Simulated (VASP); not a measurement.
**Dynamics of BrF3 at finite temperature**

Wanted: temperature and structure of BrF3 along a short trajectory. The start is a cell from a database of measured crystal structures.

Main program and level: VASP 6.6.1; PBEsol; plane waves and PAW (Br, F).

### Step 1. The structure

The structure is orthorhombic, space group Cmc2_1 (No. 36). Conventional cell: a = 5.315 Å, b = 7.305 Å, c = 6.624 Å, α = 90.00°, β = 90.00°, γ = 90.00°. Br has 3 F at 1.71 to 1.89 Å nearest. Nearest to F lie 1 Br at 1.71 Å. Nearest to F lie 1 Br at 1.89 Å. Nearest to F lie 1 Br at 1.77 Å. Farther neighbours and most contacts between anions are not listed.

### Step 2. Relax the host

First cell and atoms are relaxed at a raised cutoff, so that later runs start from this functional's own cell.

File INCAR:

```
SYSTEM = BrF3
PREC = Accurate
ENCUT = 520
EDIFF = 1E-06
NELM = 120
ISMEAR = 0
SIGMA = 0.1
LREAL = .FALSE.
ALGO = Normal
GGA = PS
NBANDS = 36
LORBIT = 11
LWAVE = .FALSE.
LCHARG = .FALSE.
KPAR = 4
IBRION = 2
NSW = 40
ISIF = 3
EDIFFG = -0.02
POTIM = 0.4
```

File POSCAR:

```
BrF3
1.0
    2.6575000000     -3.6525000000      0.0000000000
    2.6575000000      3.6525000000      0.0000000000
    0.0000000000      0.0000000000      6.6240000000
Br F
2 6
Direct
    0.6585000000      0.3415000000      0.4280000000
    0.3415000000      0.6585000000      0.9280000000
    0.7588000000      0.2412000000      0.1948000000
    0.2412000000      0.7588000000      0.6948000000
    0.4358000000      0.5642000000      0.2832000000
    0.5642000000      0.4358000000      0.7832000000
    0.8823000000      0.1177000000      0.5320000000
    0.1177000000      0.8823000000      0.0320000000
```

File KPOINTS:

```
Automatic mesh
0
Gamma
5 5 3
0 0 0
```

Potentials, in the order of the species: Br and F (PBE family, release 64).

Launch:

```bash
mpirun -np 4 vasp_std
```

The log of the run:

```text
[banner, memory and clock lines left out]
running    4 mpi-ranks, on    1 nodes
[...]
|                                                                             |
|               ----> ADVICE to this user running VASP <----                  |
|                                                                             |
|     You enforced a specific xc type in the INCAR file but a different       |
|     [... a line on the potential file left out ...]
|     I HOPE YOU KNOW WHAT YOU ARE DOING!                                     |
|                                                                             |

 LDA part: xc-table for (Slater+PW92), standard interpolation
 POSCAR, INCAR and KPOINTS ok, starting setup
[...]
entering main loop
       N       E                     dE             d eps       ncg     rms          rms(c)
DAV:   1     0.426964442465E+03    0.42696E+03   -0.31136E+04  1296   0.145E+03
DAV:   2    -0.511569020360E+00   -0.42748E+03   -0.41897E+03  1576   0.337E+02
DAV:   3    -0.278081184584E+02   -0.27297E+02   -0.27128E+02  1560   0.916E+01
DAV:   4    -0.280420542845E+02   -0.23394E+00   -0.23372E+00  1524   0.949E+00
[...]
DAV:  13    -0.226091406975E+02    0.27066E-06   -0.27949E-05  1420   0.381E-02    0.396E-02
DAV:  14    -0.226091438269E+02   -0.31294E-05   -0.60454E-06  1420   0.175E-02    0.355E-02
DAV:  15    -0.226091437564E+02    0.70573E-07   -0.76332E-07   852   0.895E-03
   1 F= -.22609144E+02 E0= -.22609144E+02  d E =-.226091E+02
[... from here on, the cycles between the ionic steps are left out ...]
   2 F= -.22348468E+02 E0= -.22348468E+02  d E =0.260676E+00
   4 F= -.22776397E+02 E0= -.22776397E+02  d E =-.167254E+00
   7 F= -.22796609E+02 E0= -.22796609E+02  d E =-.202396E-01
  10 F= -.22856125E+02 E0= -.22856125E+02  d E =-.595162E-01
  13 F= -.22871175E+02 E0= -.22871175E+02  d E =-.112347E-01
  16 F= -.22881335E+02 E0= -.22881335E+02  d E =-.305041E-02
  19 F= -.22887933E+02 E0= -.22887933E+02  d E =-.964745E-02
  22 F= -.22892478E+02 E0= -.22892478E+02  d E =-.208447E-02
  25 F= -.22895461E+02 E0= -.22895461E+02  d E =-.232150E-02
  28 F= -.22898067E+02 E0= -.22898067E+02  d E =-.628220E-03
  31 F= -.22899412E+02 E0= -.22899412E+02  d E =-.131445E-02
  34 F= -.22900429E+02 E0= -.22900429E+02  d E =-.260486E-03
  37 F= -.22901115E+02 E0= -.22901115E+02  d E =-.946821E-03
  39 F= -.22901713E+02 E0= -.22901713E+02  d E =-.597638E-03
  40 F= -.22901719E+02 E0= -.22901719E+02  d E =-.604111E-03
[...]
opt :   1.0789  next Energy=   -22.901851 (dE=-0.736E-03)
```

It took 5.2 min on 4 MPI ranks of Intel Xeon 6975P-C (Granite Rapids), shared host; peak memory 1.1 GiB.

Lines that name or quote the potential files are left out of all logs, and their timing lines are given in words.

OUTCAR, selected parts (step 2):

```text
 k-point     1 :       0.0000    0.0000    0.0000
  band No.  band energies     occupation
    ...
     24      -3.4695      2.00000
     25      -3.2200      2.00000
     26      -2.7689      2.00000
     27      -1.4333      2.00000
     28      -1.4253      2.00000
     29       1.3805      0.00000
     30       1.6705      0.00000
     31       2.9469      0.00000
     32       3.5039      0.00000
     33       6.6591      0.00000
    ...

  Total       -0.0193560     -0.2865879     -0.4723084      0.0000000      0.0000000      0.0000000
  in kB       -0.2407934     -3.5652274     -5.8756381      0.0000000      0.0000000      0.0000000
  external PRESSURE =      -3.2272196 kB  Pullay stress =       0.0000000 kB

 POSITION                                       TOTAL-FORCE (eV/Angst)
 -----------------------------------------------------------------------------------
      2.73527     -1.22753      2.68516         0.000000      0.014874     -0.027097
      2.73527      1.22753      5.76213         0.000000     -0.014874     -0.027097
      2.73527     -1.99791      1.06902         0.000000     -0.023334      0.059903
      2.73527      1.99791      4.14599         0.000000      0.023334      0.059903
      2.73527      0.54678      1.65174         0.000000     -0.009489     -0.018926
      2.73527     -0.54678      4.72871         0.000000      0.009489     -0.018926
      2.73527     -2.86204      3.44345         0.000000      0.047755     -0.013880
      2.73527      2.86204      0.36648         0.000000     -0.047755     -0.013880
 -----------------------------------------------------------------------------------
    total drift:                                0.000001     -0.000000      0.001029

  FREE ENERGIE OF THE ION-ELECTRON SYSTEM (eV)
  ---------------------------------------------------
  free  energy   TOTEN  =       -22.9017191235 eV

  energy  without entropy=      -22.9017191235  energy(sigma->0) =      -22.90171912

[... 19 further parts left out ...]
[key lines of the parts left out:]
E-fermi :  -0.2802
```

The steps of the relaxation (22 of 40):

```
step  energy less that of the first step (eV)  largest force (eV/Å)  pressure (GPa)  volume (Å³)
   1                                   0.0000                1.7739            5.22       128.59
   3                                  -0.1671                0.3197           -0.27       131.40
   5                                  -0.1672                0.3400           -0.03       131.26
   7                                  -0.1875                0.3023           -0.56       131.26
   8                                  -0.1968                0.2387           -0.60       130.89
  10                                  -0.2470                0.4185           -0.43       127.55
  12                                  -0.2508                0.4382           -0.14       127.03
  14                                  -0.2689                0.1729            0.51       125.37
  16                                  -0.2722                0.1420            0.33       125.70
  18                                  -0.2738                0.2855           -0.57       127.01
  20                                  -0.2812                0.1119            0.15       126.37
  21                                  -0.2812                0.1209            0.17       126.37
  23                                  -0.2840                0.1523           -0.09       126.84
  25                                  -0.2863                0.1229            0.25       127.12
  27                                  -0.2883                0.0824            0.11       127.83
  29                                  -0.2890                0.0747           -0.18       128.18
  31                                  -0.2903                0.0769            0.08       128.14
  33                                  -0.2910                0.0576            0.01       128.26
  34                                  -0.2913                0.0483            0.02       128.28
  36                                  -0.2917                0.1371            0.06       128.53
  38                                  -0.2922                0.0828            0.02       128.48
  40                                  -0.2926                0.0643           -0.32       128.79
```

```
conventional cell, symmetrised  before  after  change
                         a (Å)   5.315  5.471  +2.9 %
                         b (Å)   7.305  7.651  +4.7 %
                         c (Å)   6.624  6.154  -7.1 %
              volume (Å³/atom)   16.07  16.10  +0.2 %
```

The atoms that moved most (Å, as changes of fractional coordinates times the final cell):

```
atom     dx      dy      dz  length
  F7  0.000   0.063   0.170   0.181
  F8  0.000  -0.063   0.170   0.181
  F3  0.000  -0.018  -0.130   0.131
  F4  0.000   0.018  -0.130   0.131
  F5  0.000   0.056  -0.091   0.107
  F6  0.000  -0.056  -0.091   0.107
 Br2  0.000   0.015   0.051   0.053
 Br1  0.000  -0.015   0.051   0.053
```

Final coordinates:

```xyz
8
Lattice="2.7353 -3.8256 0.0000 2.7353 3.8256 0.0000 0.0000 0.0000 6.1539" Properties=species:S:1:pos:R:3 pbc="T T T"
Br    2.7353   -1.2275    2.6852
Br    2.7353    1.2275    5.7621
F     2.7353   -1.9979    1.0690
F     2.7353    1.9979    4.1460
F     2.7353    0.5468    1.6517
F     2.7353   -0.5468    4.7287
F     2.7353   -2.8620    3.4434
F     2.7353    2.8620    0.3665
```

The run used up its steps with a largest force of 0.06 eV/Å at its last finished step, so it is continued.

(Part 1 of 4 ends here.)

[Lines on the potential files, build, host, timing and source positions are cut from VASP's logs without a mark.]

[Logs are printed without paths, hosts, clocks, repeated set-up lines and the standing remarks that a program may print on its own settings, such as how far it seeks lower states.]

[Hosts, paths, dates, database ids (printed as entryN), source tags and the programs' standing remarks are cut or masked in the printed files.]

[Runs that stopped without an error message from VASP are left out.]
